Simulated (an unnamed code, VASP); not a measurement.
**PtS (Cooperite): VASP beside the unnamed code**

Wanted: the spread between two codes on one cell, functional and k mesh.

Method: plane waves, with VASP 6.6.1 beside it; single point at PBEsol, in the unnamed code.

### Step 1. Set-up

Symmetry: P4_2/mmc, No. 131, tetragonal system. Conventional cell: a = 3.470 Å, b = 3.470 Å, c = 6.100 Å, α = 90.00°, β = 90.00°, γ = 90.00°. Pt has 4 S at 2.31 Å nearest. S has 4 Pt at 2.31 Å nearest. Farther neighbours and most contacts between anions are not listed.

As a file:

```xyz
4
Lattice="3.4700 0.0000 0.0000 0.0000 3.4700 0.0000 0.0000 0.0000 6.1000" Properties=species:S:1:pos:R:3 pbc="T T T"
Pt    1.7350    0.0000    3.0500
Pt    0.0000    1.7350    0.0000
S     0.0000    0.0000    4.5750
S     0.0000    0.0000    1.5250
```

### Step 2. VASP: single point, PBEsol

A single point gives forces, pressure and levels at one fixed geometry, so differences don't come from the geometry; what else differs is listed under the comparison.

Lines of VASP's logs that name or quote its potential files are left out.

Input file INCAR:

```
SYSTEM = PtS
PREC = Accurate
ENCUT = 400
EDIFF = 1E-05
NELM = 100
ISMEAR = 0
SIGMA = 0.05
LREAL = .FALSE.
ALGO = Normal
GGA = PS
NBANDS = 22
LASPH = .TRUE.
LORBIT = 11
LWAVE = .FALSE.
LCHARG = .FALSE.
KPAR = 4
```

Input file POSCAR:

```
PtS
1.0
    3.4700000000      0.0000000000      0.0000000000
    0.0000000000      3.4700000000      0.0000000000
    0.0000000000      0.0000000000      6.1000000000
Pt S
2 2
Direct
    0.5000000000      0.0000000000      0.5000000000
    0.0000000000      0.5000000000      0.0000000000
    0.0000000000      0.0000000000      0.7500000000
    0.0000000000      0.0000000000      0.2500000000
```

Input file KPOINTS:

```
Automatic mesh
0
Gamma
6 6 4
0 0 0
```

Potentials, in the order of the species: Pt and S (PBE family, release 64).

Launch:

```bash
> mpirun -np 4 vasp_std
```

Numbers of over 12 decimals in the logs are rounded to 6 here.

The program printed:

```text
[banner, memory and clock lines left out]
running    4 mpi-ranks, on    1 nodes
 distrk:  each k-point on    1 cores,    4 groups
 distr:  one band on    1 cores,    1 groups

 POSCAR found type information on POSCAR PtS
 POSCAR found :  2 types and       4 ions
|                                                                             |
|               ----> ADVICE to this user running VASP <----                  |
|                                                                             |
|     You enforced a specific xc type in the INCAR file but a different       |
|     [... a line on the potential file left out ...]
|     I HOPE YOU KNOW WHAT YOU ARE DOING!                                     |
|                                                                             |

 LDA part: xc-table for (Slater+PW92), standard interpolation
 POSCAR, INCAR and KPOINTS ok, starting setup
 FFT: planning ... GRIDC
 FFT: planning ... GRID_SOFT
 FFT: planning ... GRID
 WAVECAR not read
 entering main loop
       N       E                     dE             d eps       ncg     rms          rms(c)
DAV:   1     0.146276454613E+03    0.14628E+03   -0.13180E+04  1320   0.108E+03
DAV:   2    -0.181684062086E+02   -0.16444E+03   -0.15234E+03  1564   0.234E+02
DAV:   3    -0.255042469977E+02   -0.73358E+01   -0.72331E+01  1644   0.507E+01
DAV:   4    -0.256132383921E+02   -0.10899E+00   -0.10894E+00  1500   0.702E+00
DAV:   5    -0.256154743113E+02   -0.22359E-02   -0.22356E-02  1658   0.967E-01    0.211E+01
DAV:   6    -0.246040303579E+02    0.10114E+01   -0.35563E+00  1362   0.153E+01    0.108E+01
DAV:   7    -0.245003865718E+02    0.10364E+00   -0.28680E-01  1440   0.468E+00    0.506E+00
DAV:   8    -0.244747118260E+02    0.25675E-01   -0.51259E-02  1542   0.172E+00    0.578E-01
DAV:   9    -0.244737751072E+02    0.93672E-03   -0.40491E-03  1484   0.466E-01    0.320E-01
DAV:  10    -0.244738230758E+02   -0.47969E-04   -0.92938E-04  1500   0.188E-01    0.600E-02
DAV:  11    -0.244737996299E+02    0.23446E-04   -0.52609E-05  1548   0.438E-02    0.314E-02
DAV:  12    -0.244737946355E+02    0.49944E-05   -0.23214E-05  1194   0.288E-02
   1 F= -.24473795E+02 E0= -.24473795E+02  d E =-.209021E-10
```

OUTCAR, selected parts (step 2):

```text
ion  position               nearest neighbor table
   1  0.500  0.000  0.500-   3 2.31   4 2.31   3 2.31   4 2.31
   2  0.000  0.500  0.000-   3 2.31   4 2.31   3 2.31   4 2.31
   3  0.000  0.000  0.750-   1 2.31   2 2.31   2 2.31   1 2.31
   4  0.000  0.000  0.250-   1 2.31   2 2.31   2 2.31   1 2.31

  LATTYP: Found a simple tetragonal cell.
 ALAT       =     3.4700000000
 C/A-ratio  =     1.7579250720

 Subroutine GETGRP returns: Found 16 space group operations
 (whereof  8 operations were pure point group operations)

The static configuration has the point symmetry D_2h.
 The point group associated with its full space group is D_4h.

 Found     30 irreducible k-points:

   k-points           NKPTS =     30   k-points in BZ     NKDIM =     30   number of bands    NBANDS=     22

   dimension x,y,z NGX =    24 NGY =   24 NGZ =   40
   dimension x,y,z NGXF=    48 NGYF=   48 NGZF=   80

   ENCUT  =  400.0 eV  29.40 Ry    5.42 a.u.   5.66  5.66  9.95*2*pi/ulx,y,z

   NELECT =      32.0000    total number of electrons

 k-points in reciprocal lattice and weights: Automatic mesh
   0.00000000  0.00000000  0.00000000       0.007
   0.16666667  0.00000000  0.00000000       0.028
   0.33333333  0.00000000  0.00000000       0.028
   0.50000000  0.00000000  0.00000000       0.014
   0.16666667  0.16666667  0.00000000       0.028
   0.33333333  0.16666667  0.00000000       0.056
   0.50000000  0.16666667  0.00000000       0.028
   0.33333333  0.33333333  0.00000000       0.028
   0.50000000  0.33333333  0.00000000       0.028
[...]
0.50000000  0.33333333  0.50000000       0.028
   0.50000000  0.50000000  0.50000000       0.007

 average (electrostatic) potential at core
       1 -66.8214       2 -66.8214       3 -85.7947       4 -85.7947

 E-fermi :   7.0254

 k-point     1 :       0.0000    0.0000    0.0000
  band No.  band energies     occupation
    ...
     12       4.5861      2.00000
     13       4.6453      2.00000
     14       4.8176      2.00000
     15       4.9545      2.00000
     16       5.2716      2.00000
     17      10.2728      0.00000
     18      10.2728      0.00000
     19      10.4727      0.00000
     20      11.9252      0.00000
     21      13.7603      0.00000
    ...

 k-point     2 :       0.1667    0.0000    0.0000
  band No.  band energies     occupation
    ...
     12       4.6055      2.00000
     13       4.6168      2.00000
     14       5.1166      2.00000
     15       5.4681      2.00000
     16       5.6085      2.00000
     17       9.4521      0.00000
     18      10.0652      0.00000
     19      10.9820      0.00000
     20      11.9842      0.00000
     21      12.6984      0.00000
    ...

 k-point     3 :       0.3333    0.0000    0.0000
  band No.  band energies     occupation
    ...
     12       4.6454      2.00000
     13       4.7968      2.00000
     14       5.6302      2.00000
     15       5.8599      2.00000
     16       6.1681      2.00000
     17       9.2909      0.00000
     18       9.2952      0.00000
     19       9.6515      0.00000
     20      11.6764      0.00000
     21      13.8627      0.00000
    ...

  Total       -0.1575405     -0.1575405     -0.6577678      0.0000000      0.0000000      0.0000000
  in kB       -3.4364823     -3.4364823    -14.3480997      0.0000000      0.0000000      0.0000000
  external PRESSURE =      -7.0736881 kB  Pullay stress =       0.0000000 kB

  energy-cutoff  :      400.00
  volume of cell :       73.45
      direct lattice vectors                 reciprocal lattice vectors
     3.470000000  0.000000000  0.000000000     0.288184438  0.000000000  0.000000000
     0.000000000  3.470000000  0.000000000     0.000000000  0.288184438  0.000000000
     0.000000000  0.000000000  6.100000000     0.000000000  0.000000000  0.163934426

 POSITION                                       TOTAL-FORCE (eV/Angst)
 -----------------------------------------------------------------------------------
      1.73500      0.00000      3.05000         0.000000      0.000000     -0.000000
      0.00000      1.73500      0.00000         0.000000      0.000000     -0.000000
      0.00000      0.00000      4.57500         0.000000      0.000000     -0.000000
      0.00000      0.00000      1.52500         0.000000      0.000000      0.000000
 -----------------------------------------------------------------------------------
    total drift:                                0.000000      0.000000     -0.000000

  FREE ENERGIE OF THE ION-ELECTRON SYSTEM (eV)
  ---------------------------------------------------
  free  energy   TOTEN  =       -24.4737946355 eV

  energy  without entropy=      -24.4737946355  energy(sigma->0) =      -24.47379464

 total charge
# of ion       s       p       d       tot
------------------------------------------
    1        0.710   0.606   8.151   9.467
    2        0.710   0.606   8.151   9.467
    3        1.308   2.330   0.000   3.638
    4        1.308   2.330   0.000   3.638
--------------------------------------------------
tot          4.036   5.873  16.302  26.210

[... 3 further parts left out ...]
```

The run ends at a pressure of -0.71 GPa.

### Step 3. The unnamed code: single point, PBEsol

The unnamed code runs on its default PAW (the set named soft_2) files.

The same cell, functional, mesh and smearing now go to the unnamed code, which takes its cutoff from its data sets.

Input file input.yaml:

```yaml
crystal:
  lattice:
    - [3.47, 0.0, 0.0]
    - [0.0, 3.47, 0.0]
    - [0.0, 0.0, 6.1]
  atoms:
    - { symbol: Pt, position: [0.5, 0.0, 0.5] }
    - { symbol: Pt, position: [0.0, 0.5, 0.0] }
    - { symbol: S, position: [0.0, 0.0, 0.75] }
    - { symbol: S, position: [0.0, 0.0, 0.25] }
hamiltonian:
  xc: pbesol
  pseudopotentials: { kind: paw }
kpoints:
  mp_grid: { grid: [6, 6, 4] }
scf:
  occupations: { method: gaussian, width: 0.05 }
  n_extra_bands: 5
output:
  forces: true
  stress: true
  eigenvalues: true
  write_density: true
  write_potential: true
  elf: true
  volumetric_format: npy
```

Launch:

```bash
> dft run input.yaml --threads 2 --pin off --max-ram 4608MiB --backend cpu --events-out ev --progress --plain --runs-dir out
```

The program printed:

```text
scf.n_extra_bands = 5 over 24 filled bands (N_el = 48.0): the run solves 29 bands
Engine: dft, aarch64-unknown-linux-gnu
Pseudopotentials: kind: paw
Pseudopotential: Pt, paw, valence charge 18, recommended cutoff 420 eV (normal), Pt.paw
Pseudopotential: S, paw, valence charge 6, recommended cutoff 420 eV (normal), S.paw
Functional definition: PBEsol
  exchange = pbesol_x
  correlation = pbesol_c
Crystal: 4 atoms, lattice volume = 73.449 Å³
Basis set: ecut = 420 eV, 1417 PW (Γ), exchange–correlation on 48×48×90 points (8 copies of the dense FFT grid, shifted against one another)
Bands: 29, of which v1, the nominal top of the filled ones, is band 24 counted from 1 (23 counted from 0)
Symmetry: 16 space group operations
Space group: P42/mmc (ITA 131), of the structure as read, at distance tolerance 4.2e-5 Å
k-points: 30 of 144
Non-local potential: Pt, projectors of the file, l = 0: 3, l = 1: 2, l = 2: 2, l = 3: 1
Non-local potential: S, projectors of the file, l = 0: 2, l = 1: 2, l = 2: 2
PAW form: soft (Blöchl's): semilocal exchange-correlation on the pseudo side does not see the compensation charge
PAW frozen core: Pt, regenerated for the run's functional, and the local potential with it (the file was generated under x = pbe(κ = 0.804, μ = 0.219515), c = pbe(β = 0.066725))
PAW frozen core: S, regenerated for the run's functional, and the local potential with it (the file was generated under x = pbe(κ = 0.804, μ = 0.219515), c = pbe(β = 0.066725))
PAW one-centre angular grid: Pt, 590 points (default); XC on 64 Gauss nodes
PAW one-centre angular grid: S, 110 points (default); XC on 64 Gauss nodes
Initial density: superposition of atomic densities (neutral atoms: chi_scale 0, normalization atom), corrected by the library's trained network
Initial wavefunctions: pseudopotential atomic-orbital guess
Functional: x = pbesol(κ = 0.804, μ = 0.123457), c = pbesol(β = 0.046)
SCF iter   1: F=—  HF=-26539.265160 eV  |F-HF|=—  |Δ(HF+E_count)|=         —  Δρ=6.04e-3  dr2=2.93e-2  ethr=1.77e-3  ⟨swp⟩=5.8  Hψ=3694  notcnv=0
preconditioner: auto → none  [insulator: Δε(μ)=0.518 eV  Ē_g=8.879 eV  σ=0.050 eV  W_gap=1.00  n_scr=16 (ndim 8)  ℏωp=24.5 eV  f_vac=0.013  D(μ)=0.00/eV (n_scr^D=0)  ε∞_Penn≈8.6]
SCF iter   2: F=—  HF=-26539.257830 eV  |F-HF|=—  |Δ(HF+E_count)|=   7.33e-3  Δρ=2.29e-3  dr2=2.54e-3  ethr=6.10e-5  ⟨swp⟩=2.1  Hψ=1690  notcnv=0  defer=30
SCF iter   3: F=—  HF=-26539.258038 eV  |F-HF|=—  |Δ(HF+E_count)|=   2.08e-4  Δρ=1.28e-3  dr2=1.32e-3  ethr=5.29e-6  ⟨swp⟩=2.0  Hψ=1310  notcnv=0  defer=30
SCF iter   4: F=—  HF=-26539.257857 eV  |F-HF|=—  |Δ(HF+E_count)|=   1.81e-4  Δρ=5.00e-4  dr2=8.19e-5  ethr=2.75e-6  ⟨swp⟩=2.1  Hψ=1150  notcnv=0  defer=30
SCF iter   5: F=—  HF=-26539.257966 eV  |F-HF|=—  |Δ(HF+E_count)|=   1.10e-4  Δρ=3.48e-5  dr2=3.84e-7  ethr=1.71e-7  ⟨swp⟩=2.3  Hψ=1366  notcnv=0  defer=30
SCF iter   6: F=-26539.257967 eV  HF=-26539.257967 eV  |F-HF|=2.95e-8  |Δ(HF+E_count)|=   7.22e-7  Δρ=9.64e-6  dr2=1.91e-8  ethr=2.08e-10  ⟨swp⟩=12.2  Hψ=6161  notcnv=0
SCF 1 converged in 6 iterations: F = -26539.257967 eV  dr2 = 1.91e-8
  greatest PAW one-centre occupation: 1.000 electrons in one spin orbital (limit 2), on the Pt atom at site 1 (counted from 0), in its partial waves of l = 0
SCF converged after 6 iterations
Free energy (F): -26539.257967 eV
Harris-Foulkes:  -26539.257967 eV  (|F-HF|=2.95e-8)
Internal energy: -26539.257967 eV  (E = F + TS)
E sigma→0 (E₀):  -26539.257967 eV
Fermi energy:    12.673847 eV
--- Per-component energies (eV) ---
  E_band       = -581.637683
  E_kinetic    = 1495.215863
  E_local      = -4826.466081  (includes V_loc(G=0)·N_el)
  E_nonlocal   = 462.026709
  E_hartree    = 1831.358215
  E_xc         = -713.964225
  E_vxc        = -781.007720  (∫ρ·V_xc dr)
  E_paw        = -19801.998164  (= ΣΔE_a)
  E_vpaw       = -594.124555  (= ΣTr[D̂ρ^β])
  E_aug_tail   = 0.000364  (compensation charges beyond the density's cutoff)
  E_ewald      = -4986.128509
  E_core_change = 0.697861  (= ΣΔE_core)
  E_smearing   = -0.000000  (= −TS)
  E_closure    = -0.000000  (closes the sum)
  Σ components = -26539.257967   (vs F -26539.257967, Δ=0.00e0)
--- Forces (eV/Å), atoms counted from 1 ---
  atom   1  Pt     0.00000000     0.00000000     0.00000000
  atom   2  Pt     0.00000000     0.00000000     0.00000000
  atom   3  S      0.00000000     0.00000000    -0.00000000
  atom   4  S     -0.00000000     0.00000000     0.00000000
  max |Σ_I F_I| component: 7.49e-29 eV/Å
--- Stress (GPa, compression-positive) ---
       -0.219302       0.000000       0.000000
        0.000000      -0.219302       0.000000
        0.000000       0.000000      -1.332107
  P = ⅓ Tr σ = -0.5902 GPa (-5.902 kbar)
--- Band table (eV; the first three rows and the last of 30) ---
  k-point 0: bands = [... 20 lower, 10.2669, 10.4607, 10.5780, 10.9377, 15.9332, 15.9332, 16.1143, 17.5369, ... 1 higher]
  k-point 1: bands = [... 20 lower, 10.5304, 10.5639, 11.1982, 11.1982, 14.9881, 14.9881, 16.9036, 17.8995, ... 1 higher]
  k-point 2: bands = [... 20 lower, 10.4184, 10.4184, 12.1258, 12.1258, 13.9317, 13.9317, 18.1399, 18.1399, ... 1 higher]
  k-point 29: bands = [... 20 lower, 11.2926, 11.2926, 12.2173, 12.2173, 14.1683, 14.1683, 15.6746, 15.6746, ... 1 higher]
```

Run time: 2.5 s. Hardware: 2 threads of Arm Neoverse V2, shared host; peak memory 0.35 GiB; 3.9 s of CPU time.

The run ends at a pressure of -0.59 GPa.

### Step 4. Comparison

Known differences besides the PAW data sets themselves: the data sets hold 48 valence electrons in the unnamed code (default PAW (the set named soft_2) files) and 32 in VASP; the cutoff is 420 eV in the unnamed code and 400 eV in VASP; the unnamed code makes its cores anew for this functional, VASP keeps those of its PBE data sets. Total energies have different zeros and are not compared.

Compared:

| quantity | unnamed code | VASP | difference |
| --- | --- | --- | --- |
| pressure (GPa) | -0.59 | -0.71 | +0.12 |
| gap on the k mesh (eV) | 0.481 | 0.413 | +0.067 |

The unnamed code's pressure holds a Pulay correction of 0.04 GPa; VASP's holds none.

### Step 5. Looking for the cause

An all-electron run, which needs no data sets, serves as referee.

| run | difference in gap on the k mesh (eV) |
| --- | --- |
| as above | 0.067 |
| unnamed code's all-electron LAPW method | 0.090 |

The further unnamed-code run took 33 s on 2 threads of Arm Neoverse V2, shared host.

### Step 6. Results

| Property | Result |
| --- | --- |
| difference in gap on the k mesh (single point, PBEsol) | 0.067 eV |

In words: The difference in gap on the k mesh is 0.067 eV (single point, PBEsol), within the 0.08 eV picked in this series as the mark of a large difference. For single point, PBEsol: no further run halves the difference in gap on the k mesh; only the unnamed code's side was varied. The all-electron run, which needs no data set, lies 0.090 eV from VASP and 0.023 eV from the unnamed code's PAW result, so it sides with the unnamed code. How closely two codes agree says nothing of how well the functional describes the real material.

[Lines on the potential files, build, host, timing and source positions are cut from VASP's logs without a mark.]

[Logs are printed without paths, hosts, clocks, repeated set-up lines and the standing remarks that a program may print on its own settings, such as how far it seeks lower states.]

[Hosts, paths, dates, database ids (printed as entryN), source tags and the programs' standing remarks are cut or masked in the printed files.]
